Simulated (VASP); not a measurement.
# A VASP study of MnAs (r2SCAN): structure first, properties next, part 2 of 2

Aim: relax MnAs with r2SCAN, compute its properties on that cell and hold them against experiment. Left out of this account: 1 further run (relaxation: it shows nothing beyond the runs told). The start is a cell from a database of measured crystal structures.

VASP 6.6.1, plane waves and PAW; the level of theory is named at each step.

Still holding for the runs below: The magnetic order is the lowest of the few collinear ones that converged above; longer or canted patterns were not tried.

So far, largest spin moment in the PAW sphere (μB): step 2 (magnetic order: ferromagnetic) 3.73; step 4 (magnetic order: antiferromagnetic, q = (0, 0, 1/2)) 3.63; step 5 (magnetic order: antiferromagnetic, q = (1/2, 1/2, 1/2)) 3.65; step 6 (magnetic order: antiferromagnetic, q = (1/2, 1/2, 0)) 3.59; step 8 (full relaxation (r2SCAN)) 3.68.

The database entry behind the starting cell differs from later determinations by our own check (0.1 to 0.3 % short, probably kX units), so it need not match the best structure at ambient conditions.

### 10. Band structure (r2SCAN)

The mesh alone shows little of the dispersion and can miss band extrema, so KPOINTS_OPT adds a path through the symmetry points after the self-consistent cycle.

File INCAR:

```
SYSTEM = MnAs
PREC = Accurate
ENCUT = 400
EDIFF = 1E-06
NELM = 100
ISMEAR = 0
SIGMA = 0.05
LREAL = .FALSE.
ALGO = Normal
METAGGA = R2SCAN
LASPH = .TRUE.
NBANDS = 39
ISPIN = 2
MAGMOM = 3.682 3.682 -0.182 -0.182
LMAXMIX = 4
LORBIT = 11
LWAVE = .FALSE.
LCHARG = .FALSE.
KPAR = 8
```

File POSCAR:

```
MnAs
1.0
    3.7445020477      0.0000000000      0.0000000000
   -1.8722510239      3.2428338978      0.0000000000
    0.0000000000      0.0000000000      5.6242898679
Mn As
2 2
Direct
    0.0000000000      0.0000000000      0.0000000000
    0.0000000000      0.0000000000      0.5000000000
    0.3333333333      0.6666666667      0.2500000000
    0.6666666667      0.3333333333      0.7500000000
```

File KPOINTS:

```
Automatic mesh
0
Gamma
6 6 4
0 0 0
```

File KPOINTS_OPT:

```
Line mode
16
Line-mode
Reciprocal
  0.00000000   0.00000000   0.00000000 GAMMA
  0.50000000   0.00000000   0.00000000 M

  0.50000000   0.00000000   0.00000000 M
  0.33333333   0.33333333   0.00000000 K

  0.33333333   0.33333333   0.00000000 K
  0.00000000   0.00000000   0.00000000 GAMMA

  0.00000000   0.00000000   0.00000000 GAMMA
  0.00000000   0.00000000   0.50000000 A

  0.00000000   0.00000000   0.50000000 A
  0.50000000   0.00000000   0.50000000 L

  0.50000000   0.00000000   0.50000000 L
  0.33333333   0.33333333   0.50000000 H

  0.33333333   0.33333333   0.50000000 H
  0.00000000   0.00000000   0.50000000 A

  0.50000000   0.00000000   0.50000000 L
  0.50000000   0.00000000   0.00000000 M

  0.33333333   0.33333333   0.00000000 K
  0.33333333   0.33333333   0.50000000 H
```

Potentials, in the order of the species: Mn_pv and As (PBE family, release 64).

Command:

```console
> mpirun -np 8 vasp_std
```

Run time: 2 min. Hardware: 8 MPI ranks of Intel Xeon Platinum 8259CL at 2.50GHz (Skylake/Cascade Lake), shared host; peak memory 2.1 GiB; 16 min of CPU time.

Spin-orbit coupling is off here; it would split degenerate levels.

Numbers from this step:

- SCF cycles: 19
- bands: 39
- pressure: -0.06318 GPa

Spin up. Electronic bands along the path, in eV, zero at the Fermi level; # counts the bands kept:

```tsv
point	#11	#12	#13	#14	#15	#16	#17	#18
Γ	-1.47	0.20	0.20	1.47	2.31	2.31	3.70	5.06
0.47 of the way	-2.24	-1.64	-0.98	0.10	1.65	2.50	4.82	6.24
M	-2.92	-2.72	-2.56	-1.45	0.47	2.72	4.52	4.75
0.47 of the way	-2.99	-2.74	-2.45	-0.88	0.18	1.08	3.62	5.73
K	-3.09	-2.75	-1.10	-1.10	-0.39	-0.39	2.69	8.42
0.53 of the way	-2.58	-1.67	-1.67	1.02	1.09	1.57	5.27	6.36
Γ	-1.47	0.20	0.20	1.47	2.31	2.31	3.70	5.06
0.53 of the way	-1.73	-0.06	0.76	0.76	2.12	2.12	4.26	5.92
A	-1.60	-1.60	1.57	1.57	1.57	1.57	5.39	5.39
0.47 of the way	-1.44	-1.44	-0.13	-0.13	0.74	0.74	5.05	5.05
L	-3.02	-3.02	-0.10	-0.10	0.83	0.83	4.09	4.09
0.53 of the way	-2.96	-2.96	-1.62	-1.62	1.97	1.97	5.02	5.02
H	-2.51	-2.51	-2.44	-2.44	2.40	2.40	5.72	5.72
0.53 of the way	-1.30	-1.30	-0.98	-0.98	0.88	0.88	5.98	5.98
A	-1.60	-1.60	1.57	1.57	1.57	1.57	5.39	5.39
jump to L	-3.02	-3.02	-0.10	-0.10	0.83	0.83	4.09	4.09
0.47 of the way	-3.13	-2.86	-1.45	-0.60	1.24	1.46	3.37	4.71
M	-2.92	-2.72	-2.56	-1.45	0.47	2.72	4.52	4.75
jump to K	-3.09	-2.75	-1.10	-1.10	-0.39	-0.39	2.69	8.42
0.47 of the way	-2.88	-2.87	-1.83	-1.83	0.89	0.89	3.87	7.72
H	-2.51	-2.51	-2.44	-2.44	2.40	2.40	5.72	5.72
```

Of the projections kept (Mn, As), the largest for each band there; the rest of the weight can lie on other orbitals:

```tsv
point	#11	#12	#13	#14	#15	#16	#17	#18
Γ	Mn 0.95	As 0.83	As 0.83	As 0.94	As 0.52	As 0.52	As 0.58	As 0.53
M	Mn 0.99	Mn 0.99	As 0.77	Mn 0.84	Mn 0.77	As 0.57	Mn 0.74	Mn 0.51
K	Mn 0.99	Mn 0.99	Mn 0.71	Mn 0.71	Mn 0.71	Mn 0.71	Mn 0.87	As 0.59
Γ	Mn 0.95	As 0.83	As 0.83	As 0.94	As 0.52	As 0.52	As 0.58	As 0.53
A	Mn 0.57	Mn 0.57	As 0.60	As 0.60	As 0.60	As 0.60	Mn 0.56	Mn 0.56
L	Mn 0.97	Mn 0.97	Mn 0.57	Mn 0.57	Mn 0.55	Mn 0.55	Mn 0.51	Mn 0.51
```

Spin down. Electronic bands along the path, in eV, zero at the Fermi level; # counts the bands kept:

```tsv
point	#3	#4	#5	#6	#7	#8	#9	#10
Γ	-3.17	-0.96	0.04	0.04	0.30	0.30	0.44	0.44
0.47 of the way	-3.27	-3.13	-1.63	-1.48	-0.75	0.74	1.12	1.52
M	-3.77	-3.35	-2.94	-2.63	-1.12	1.16	1.27	1.34
0.47 of the way	-3.83	-3.68	-3.27	-3.04	-0.24	1.26	1.31	1.35
K	-4.59	-3.35	-3.35	-3.20	0.27	1.20	1.20	1.46
0.53 of the way	-3.93	-3.30	-2.16	-1.75	-0.44	0.85	1.39	1.46
Γ	-3.17	-0.96	0.04	0.04	0.30	0.30	0.44	0.44
0.53 of the way	-2.90	-1.44	-1.24	-1.24	0.48	0.50	0.50	1.36
A	-2.24	-2.24	-2.24	-2.24	0.94	0.94	0.94	0.94
0.47 of the way	-2.48	-2.48	-2.44	-2.44	0.46	0.46	1.06	1.06
L	-2.77	-2.77	-2.57	-2.57	0.32	0.32	1.53	1.53
0.53 of the way	-3.94	-3.94	-2.35	-2.35	0.64	0.64	1.36	1.36
H	-4.97	-4.97	-2.33	-2.33	0.98	0.98	1.06	1.06
0.53 of the way	-2.86	-2.86	-2.36	-2.36	0.57	0.57	0.95	0.95
A	-2.24	-2.24	-2.24	-2.24	0.94	0.94	0.94	0.94
jump to L	-2.77	-2.77	-2.57	-2.57	0.32	0.32	1.53	1.53
0.47 of the way	-3.25	-2.88	-2.67	-2.55	-0.64	1.11	1.33	1.39
M	-3.77	-3.35	-2.94	-2.63	-1.12	1.16	1.27	1.34
jump to K	-4.59	-3.35	-3.35	-3.20	0.27	1.20	1.20	1.46
0.47 of the way	-5.04	-3.76	-2.81	-2.81	0.44	1.18	1.18	1.43
H	-4.97	-4.97	-2.33	-2.33	0.98	0.98	1.06	1.06
```

Of the projections kept (Mn, As), the largest for each band there; the rest of the weight can lie on other orbitals:

```tsv
point	#3	#4	#5	#6	#7	#8	#9	#10
Γ	Mn 0.55	Mn 0.97	As 0.89	As 0.89	Mn 0.96	Mn 0.96	Mn 0.96	Mn 0.96
M	As 0.82	Mn 0.50	Mn 0.58	As 0.83	Mn 0.95	Mn 0.98	Mn 0.97	Mn 0.97
K	As 0.60	As 0.65	As 0.65	As 0.71	Mn 0.95	Mn 0.96	Mn 0.96	Mn 0.95
Γ	Mn 0.55	Mn 0.97	As 0.89	As 0.89	Mn 0.96	Mn 0.96	Mn 0.96	Mn 0.96
A	Mn 0.55	Mn 0.55	Mn 0.55	Mn 0.55	Mn 0.97	Mn 0.97	Mn 0.97	Mn 0.97
L	As 0.56	As 0.56	As 0.51	As 0.51	Mn 0.93	Mn 0.93	Mn 0.98	Mn 0.98
```

There is no gap at this level.

### 11. Density of states (r2SCAN)

A density of states needs more k-points than a total energy; ISMEAR = -5 takes tetrahedra, and LORBIT projects the states on the PAW spheres. The mesh is finer than in the run before.

INCAR: that of step 10 with these lines changed.

```diff
@@ -5,3 +5,3 @@
 NELM = 100
-ISMEAR = 0
+ISMEAR = -5
 SIGMA = 0.05
@@ -19 +19,2 @@
 KPAR = 8
+NEDOS = 2001
```

POSCAR is that of step 10.

File KPOINTS:

```
Automatic mesh
0
Gamma
9 9 5
0 0 0
```

Command:

```console
> mpirun -np 8 vasp_std
```

It took 62 s on 8 MPI ranks; peak memory 2.1 GiB; 8.2 min of CPU time.

With tetrahedra the forces and stress of a metal are not exact derivatives of the energy.

Numbers from this step:

- SCF cycles: 18
- irreducible k-points: 36
- free energy (TOTEN): -60.8641 eV
- Fermi energy: 6.817 eV
- pressure: 1.058 GPa
- moment of the cell, from the last line of the log: 7.262 μB
- DOS at the Fermi level: 1.485 states/eV/cell

Spin moment in the PAW sphere by atom:

```tsv
atom	spin moment in the PAW sphere (μB)
Mn1	3.73
Mn2	3.73
As3	-0.16
As4	-0.16
```

The density of states has structure finer than the step of the table below, so its rows give means over 1 eV, whole bins alone (the curve runs from -12.0 to 5.75 eV). Peaks (eV: height): total up -4.6: 4.69, -4.3: 5.26, -4.0: 5.08, -3.2: 6.79; total down 1.4: 5.76, 1.6: 6.35, 2.3: 4.72, 2.8: 3.85; Mn d up -4.6: 2.91, -4.3: 3.57, -4.0: 3.16, -3.2: 5.99; Mn d down 1.4: 4.59, 1.6: 5.20, 2.3: 4.09, 2.8: 2.86; As p up -4.6: 0.495, -4.0: 0.520, 0.8: 0.447, 1.9: 0.444.

States under -12.0 eV and over 5.8 eV are left out. Density of states against energy, zero at the Fermi level; means over each step; 7 of 12 lines; values in states/eV/cell:

```tsv
energy (eV)	total up	total down	Mn d up	Mn d down	As p up	As p down	Mn p up
-11	0.988	0.646	0.0521	0.0222	0.00188	9.8e-4	0.0201
-10	0	0	0	0	0	0	0
-9	0	0	0	0	0	0	0
-8	0	0	0	0	0	0	0
-7	0.101	0	0.0179	0	0.0196	0	0.00157
-6	1.26	0.576	0.300	0.0278	0.246	0.151	0.0301
-5	2.11	1.01	1.15	0.0699	0.277	0.279	0.0339
-4	3.68	0.853	2.53	0.0850	0.295	0.251	0.0793
-3	3.68	1.93	3.15	0.390	0.0960	0.593	0.0229
-2	1.37	1.43	0.830	0.410	0.164	0.425	0.0469
-1	0.983	0.252	0.442	0.106	0.180	0.0516	0.0447
0	0.783	0.806	0.272	0.546	0.189	0.0324	0.0421
1	1.08	2.34	0.311	1.82	0.320	0.0465	0.0494
2	0.945	3.56	0.251	2.94	0.348	0.108	0.0247
3	0.0297	1.95	0.00503	1.40	0.00558	0.166	7.8e-4
4	0.302	1.29	0.0182	0.765	0.0236	0.219	0.0183
5	0.848	0.196	0.0603	0.0322	0.0682	0.0145	0.0633
```

The finer mesh and the other smearing move the Fermi level by -0.15 eV from the 6×6×4 run, one measure of the sampling error in the zero of the bands above. Of the states within 0.3 eV of the Fermi level, the largest shares in the PAW spheres are Mn d 52 % and As p 14 %. The rest lies in smaller channels or between the spheres.

### 12. Vibrations at Γ (r2SCAN)

Zone-centre modes test whether the atoms sit at a minimum within this cell. IBRION = 6 takes the force constants from differences of forces between displaced cells, so the forces must be tight.

File INCAR:

```
SYSTEM = MnAs
PREC = Accurate
ENCUT = 400
EDIFF = 1E-08
NELM = 100
ISMEAR = 1
SIGMA = 0.2
LREAL = .FALSE.
ALGO = Normal
METAGGA = R2SCAN
LASPH = .TRUE.
NBANDS = 31
ISPIN = 2
MAGMOM = 3.682 3.682 -0.182 -0.182
LMAXMIX = 4
LORBIT = 11
LWAVE = .FALSE.
LCHARG = .FALSE.
KPAR = 8
IBRION = 6
NFREE = 2
POTIM = 0.015
ISIF = 2
NSW = 1
```

POSCAR is that of step 11.

File KPOINTS:

```
Automatic mesh
0
Gamma
12 12 7
0 0 0
```

Command:

```console
> mpirun -np 8 vasp_std
```

Elapsed: 20 min, on 8 MPI ranks; peak memory 8.3 GiB.

The last energy, forces, stress and levels in OUTCAR belong to the last displaced cell, not to the cell of POSCAR.

This step gave:

```yaml
bands: 31
irreducible_k_points: 76
pressure_of_the_cell: 0.9742 GPa
largest_force_of_the_cell: 0 eV/Å
```

The modes at Γ (shares of kinetic energy by element, %):

```tsv
mode	frequency (cm⁻¹)	symmetry	Mn %	As %
1	-4.2	acoustic	40	60
2	-0.1	acoustic	42	58
3	-0.1	acoustic	42	58
4	146.3	Bg	0	100
5	161.3	E2g	0	100
6	161.3	E2g	0	100
7	168.3	E2u	100	0
8	168.3	E2u	100	0
9	216.6	A2u	60	40
10	243.7	E1u	58	42
11	243.7	E1u	58	42
12	288.5	Bu	100	0
```

Displacements in mode 4 (146.3 cm⁻¹), the largest set to 1:
```
Mn1  0.00  0.00  0.00
Mn2  0.00  0.00  0.00
As3  0.00  0.00  1.00
As4  0.00  0.00 -1.00
```

Displacements in mode 6 (161.3 cm⁻¹), the largest set to 1:
```
Mn1  0.00  0.00  0.00
Mn2  0.00  0.00  0.00
As3  1.00 -0.56  0.00
As4 -1.00  0.56  0.00
```

The three acoustic modes lie within 4.2 cm⁻¹ of zero, and all others are real. By the characters of their eigenvectors the optical modes sort into (cm⁻¹) Raman active: E2g 161; infrared active: A2u 217, E1u 244; silent: Bg 146, E2u 168, Bu 289. B labels carry no number here, since it depends on the setting of the axes. With a centre of inversion no mode is active in both.

### 13. Volume scan with r2SCAN

An equation of state needs energies on both sides of the minimum, all on one mesh and cutoff.

INCAR: that of step 12 with these lines changed.

```diff
@@ -3,6 +3,6 @@
 ENCUT = 400
-EDIFF = 1E-08
+EDIFF = 1E-06
 NELM = 100
-ISMEAR = 1
-SIGMA = 0.2
+ISMEAR = 0
+SIGMA = 0.05
 LREAL = .FALSE.
@@ -19,6 +19,2 @@
 KPAR = 8
-IBRION = 6
-NFREE = 2
-POTIM = 0.015
 ISIF = 2
-NSW = 1
```

File POSCAR:

```
MnAs
1.0
    3.6680621900      0.0000000000      0.0000000000
   -1.8340310950      3.1766350392      0.0000000000
    0.0000000000      0.0000000000      5.5094762260
Mn As
2 2
Direct
    0.0000000000      0.0000000000      0.0000000000
    0.0000000000      0.0000000000      0.5000000000
    0.3333333333      0.6666666667      0.2500000000
    0.6666666667      0.3333333333      0.7500000000
```

File KPOINTS:

```
Automatic mesh
0
Gamma
6 6 4
0 0 0
```

Command:

```console
> mpirun -np 8 vasp_std
```

The job ended after 32 s (8 MPI ranks; peak memory 1.6 GiB).

The scan keeps the cell's shape and the fractional positions fixed.

Numbers from this step:

* SCF cycles: 19
* irreducible k-points: 21
* free energy (TOTEN): -60.7714 eV
* energy at zero smearing: -60.7698 eV
* Fermi energy: 7.475 eV
* pressure: 5.353 GPa
* moment of the cell, from the last line of the log: 6.770 μB

Spin moment in the PAW sphere by atom:

```tsv
atom	spin moment in the PAW sphere (μB)
Mn1	3.52
Mn2	3.52
As3	-0.17
As4	-0.17
```

The pressure here is 5.35 GPa.

### 14. Volume scan with r2SCAN (run 2)

INCAR is that of step 13.

File POSCAR:

```
MnAs
1.0
    3.6938944650      0.0000000000      0.0000000000
   -1.8469472325      3.1990064455      0.0000000000
    0.0000000000      0.0000000000      5.5482766327
Mn As
2 2
Direct
    0.0000000000      0.0000000000      0.0000000000
    0.0000000000      0.0000000000      0.5000000000
    0.3333333333      0.6666666667      0.2500000000
    0.6666666667      0.3333333333      0.7500000000
```

KPOINTS is that of step 13.

Command:

```console
> mpirun -np 8 vasp_std
```

Wall time 32 s (8 MPI ranks); peak memory 1.6 GiB; 4.1 min of CPU time.

Numbers from this step:

```yaml
scf_cycles: 17
free_energy_toten: -60.8128 eV
energy_at_zero_smearing: -60.8111 eV
fermi_energy: 7.297 eV
pressure: 3.100 GPa
moment_of_the_cell_from_the_last_line_of_the_log: 6.819 μB
```

Spin moment in the PAW sphere by atom:

```tsv
atom	spin moment in the PAW sphere (μB)
Mn1	3.56
Mn2	3.56
As3	-0.18
As4	-0.18
```

The pressure falls from 5.35 to 3.10 GPa.

The run ends at a pressure of 3.10 GPa.

### 15. Volume scan with r2SCAN (run 3)

INCAR is that of step 14.

File POSCAR:

```
MnAs
1.0
    3.7193704042      0.0000000000      0.0000000000
   -1.8596852022      3.2210692561      0.0000000000
    0.0000000000      0.0000000000      5.5865418187
Mn As
2 2
Direct
    0.0000000000      0.0000000000      0.0000000000
    0.0000000000      0.0000000000      0.5000000000
    0.3333333333      0.6666666667      0.2500000000
    0.6666666667      0.3333333333      0.7500000000
```

KPOINTS is that of step 14.

Command:

```console
> mpirun -np 8 vasp_std
```

The job ended after 31 s (8 MPI ranks; peak memory 1.6 GiB).

The pressure falls from 3.10 to 1.32 GPa.

The run ends at a pressure of 1.32 GPa.

### 16. Volume scan with r2SCAN (run 4)

INCAR is that of step 15.

File POSCAR:

```
MnAs
1.0
    3.7445020477      0.0000000000      0.0000000000
   -1.8722510239      3.2428338978      0.0000000000
    0.0000000000      0.0000000000      5.6242898679
Mn As
2 2
Direct
    0.0000000000      0.0000000000      0.0000000000
    0.0000000000      0.0000000000      0.5000000000
    0.3333333333      0.6666666667      0.2500000000
    0.6666666667      0.3333333333      0.7500000000
```

KPOINTS is that of step 15.

Command:

```console
> mpirun -np 8 vasp_std
```

Wall time 31 s (8 MPI ranks); peak memory 1.7 GiB; 4 min of CPU time.

The pressure falls from 1.32 to -0.03 GPa.

The run ends at a pressure of -0.03 GPa.

### 17. Volume scan with r2SCAN (run 5)

INCAR is that of step 16.

File POSCAR:

```
MnAs
1.0
    3.7693007972      0.0000000000      0.0000000000
   -1.8846503987      3.2643102449      0.0000000000
    0.0000000000      0.0000000000      5.6615379062
Mn As
2 2
Direct
    0.0000000000      0.0000000000      0.0000000000
    0.0000000000      0.0000000000      0.5000000000
    0.3333333333      0.6666666667      0.2500000000
    0.6666666667      0.3333333333      0.7500000000
```

KPOINTS is that of step 16.

Command:

```console
> mpirun -np 8 vasp_std
```

It took 46 s on 8 MPI ranks; peak memory 1.9 GiB; 6 min of CPU time.

Spin moment in the PAW sphere by atom:

```tsv
atom	spin moment in the PAW sphere (μB)
Mn1	3.74
Mn2	3.74
As3	-0.18
As4	-0.18
```

The pressure falls from -0.03 to -1.30 GPa.

The run ends at a pressure of -1.30 GPa.

### 18. Volume scan with r2SCAN (run 6)

INCAR is that of step 17.

File POSCAR:

```
MnAs
1.0
    3.7937774623      0.0000000000      0.0000000000
   -1.8968887312      3.2855076586      0.0000000000
    0.0000000000      0.0000000000      5.6983021695
Mn As
2 2
Direct
    0.0000000000      0.0000000000      0.0000000000
    0.0000000000      0.0000000000      0.5000000000
    0.3333333333      0.6666666667      0.2500000000
    0.6666666667      0.3333333333      0.7500000000
```

KPOINTS is that of step 17.

Command:

```console
> mpirun -np 8 vasp_std
```

The job ended after 52 s (8 MPI ranks; peak memory 1.9 GiB; 6.8 min of CPU time).

Spin moment in the PAW sphere by atom:

```tsv
atom	spin moment in the PAW sphere (μB)
Mn1	3.79
Mn2	3.79
As3	-0.18
As4	-0.18
```

The pressure falls from -1.30 to -2.54 GPa.

The run ends at a pressure of -2.54 GPa.

### 19. Volume scan with r2SCAN (run 7)

A prediction first. A parabola through the 6 pressures of evenly scaled cells so far, P = -0.12 -70.2 t +275 t² GPa with t = ln(V/V₁) and V₁ the volume at scale 1, gives -3.28 GPa at t = +0.0583.

INCAR is that of step 18.

File POSCAR:

```
MnAs
1.0
    3.8179423014      0.0000000000      0.0000000000
   -1.9089711508      3.3064350232      0.0000000000
    0.0000000000      0.0000000000      5.7345980663
Mn As
2 2
Direct
    0.0000000000      0.0000000000      0.0000000000
    0.0000000000      0.0000000000      0.5000000000
    0.3333333333      0.6666666667      0.2500000000
    0.6666666667      0.3333333333      0.7500000000
```

KPOINTS is that of step 18.

Command:

```console
> mpirun -np 8 vasp_std
```

Wall time 57 s (8 MPI ranks); peak memory 2 GiB; 7.4 min of CPU time.

The pressure falls from -2.54 to -3.27 GPa. The parabola predicted -3.28 GPa, -0.01 GPa off.

### 20. Comparing the runs

Times are for 8 MPI ranks of Intel Xeon Platinum 8259CL at 2.50GHz (Skylake/Cascade Lake), shared host. The series side by side:

```tsv
no.	volume scale	energy above the lowest point (meV/atom)	pressure (GPa)	time	memory (GiB)
1	0.94	18.86	5.353	32 s	1.6
2	0.96	8.54	3.100	32 s	1.6
3	0.98	3.35	1.320	31 s	1.6
4	1	0	-0.03103	31 s	1.7
5	1.02	0.61	-1.296	46 s	1.9
6	1.04	3.57	-2.541	52 s	1.9
7	1.06	8.71	-3.270	57 s	2.0
```

### 21. Fit for r2SCAN

This step: Birch-Murnaghan fit, r2SCAN; plane waves and PAW (VASP 6.6.1).

Derived from the runs above.

This step gave:

| Property | Result |
| --- | --- |
| pressure derivative of the bulk modulus | 5.902 |
| r.m.s. error of the fit | 2.44e-4 eV/atom |
| minimum inside the sampled range | yes |
| bulk modulus | 66.43 GPa |
| equilibrium volume of the fit | 17.20 Å³/atom |

Table of energy above the fitted minimum by volume:

```tsv
volume (Å³/atom)	energy above the fitted minimum (eV/atom)
16.049	0.0188
16.391	0.00848
16.732	0.00329
17.074	-6.4e-5
17.415	5.5e-4
17.757	0.00350
18.098	0.00865
```

The fitted volume lies +0.74 % from the relaxed one. At a finite cutoff and mesh the minimum of the energy and the zero of the stress don't quite coincide, and the relaxation stops at a threshold.

### 22. Summary of results

```yaml
relaxed_volume: 17.07 Å³/atom
relaxed_conventional_cell_a_b_c: 3.745, 3.745, 5.624 Å; angles 90.0, 90.0, 120.0°
space_group_after_relaxing_within_0p02_a: P6_3/mmc (No. 194)
moment_of_the_cell_9x9x5_mesh: 7.26 μB
largest_site_moment_9x9x5_mesh: 3.73 μB on Mn1
band_gap: none, a metal
dos_at_the_fermi_level: 1.49 states/eV/cell
highest_zone_centre_mode: 289 cm⁻¹
bulk_modulus_from_the_fit: 66.4 GPa
volume_from_the_fit: 17.2 Å³/atom
```

**Reading.** With r2SCAN, MnAs relaxes to 17.07 Å³/atom in space group P6_3/mmc, comes out as a metal, keeps moments of up to 3.73 μB (9×9×5 mesh) and has a bulk modulus of 66.4 GPa at fixed shape and positions, an upper bound. Against the listed cell the volume lies +0.7 % (a +0.9 %, c -1.2 %). Band structure (r2SCAN), spin up: Of the bands kept, 5 cross the Fermi level on this path. Band structure (r2SCAN), spin down: Of the bands kept, 3 cross the Fermi level on this path. Vibrations at Γ (r2SCAN): The highest mode in this list at Γ, 288.5 cm⁻¹, is mostly motion of Mn (100 % of the kinetic energy). Spin-orbit coupling is left out; it would split some degenerate bands. The k-sampling is coarse for a metal, so the Fermi level, moments, pressures and the shape of the cell carry errors. Only a few collinear orders were tried, on the cell as listed. Modes at Γ alone can't show that the crystal is stable at other wave vectors. No search among competing phases was made, and a listed structure need not be the one stable at ambient conditions. All values are for a static lattice at zero temperature.

Computed beside measured:

| quantity | measured | r2SCAN |
| --- | --- | --- |
| lattice constant a (Å) | 3.72132 | 3.745 (+0.6 %) |
| lattice constant c (Å) | 5.70548 | 5.624 (-1.4 %) |
| moment of Mn (spin moment of the cell, by atom) (μB) | 3.4 | 3.63 (+6.8 %) |

Measured values from pmc:11337163 (2024) and arxiv:2408.07781 (2024).

**Verdict.** The lattice constant a is off by +0.6 %. The lattice constant c is off by -1.4 %. The moment of Mn is off by +6.8 %. Zero-point motion and thermal expansion (measured at up to 298 K) are not in the computed lattice constants.

[Lines on the potential files, build, host, timing and source positions are cut from VASP's logs without a mark.]

[Logs are printed without paths, hosts, clocks, repeated set-up lines and the standing remarks that a program may print on its own settings, such as how far it seeks lower states.]

[Hosts, paths, dates, database ids (printed as entryN), source tags and the programs' standing remarks are cut or masked in the printed files.]

[A measured line is paired with the nearest computed mode of its activity, which favours agreement.]

[In band tables of VASP the shares of atoms and orbitals are scaled to a sum of 1 inside the atoms' spheres.]
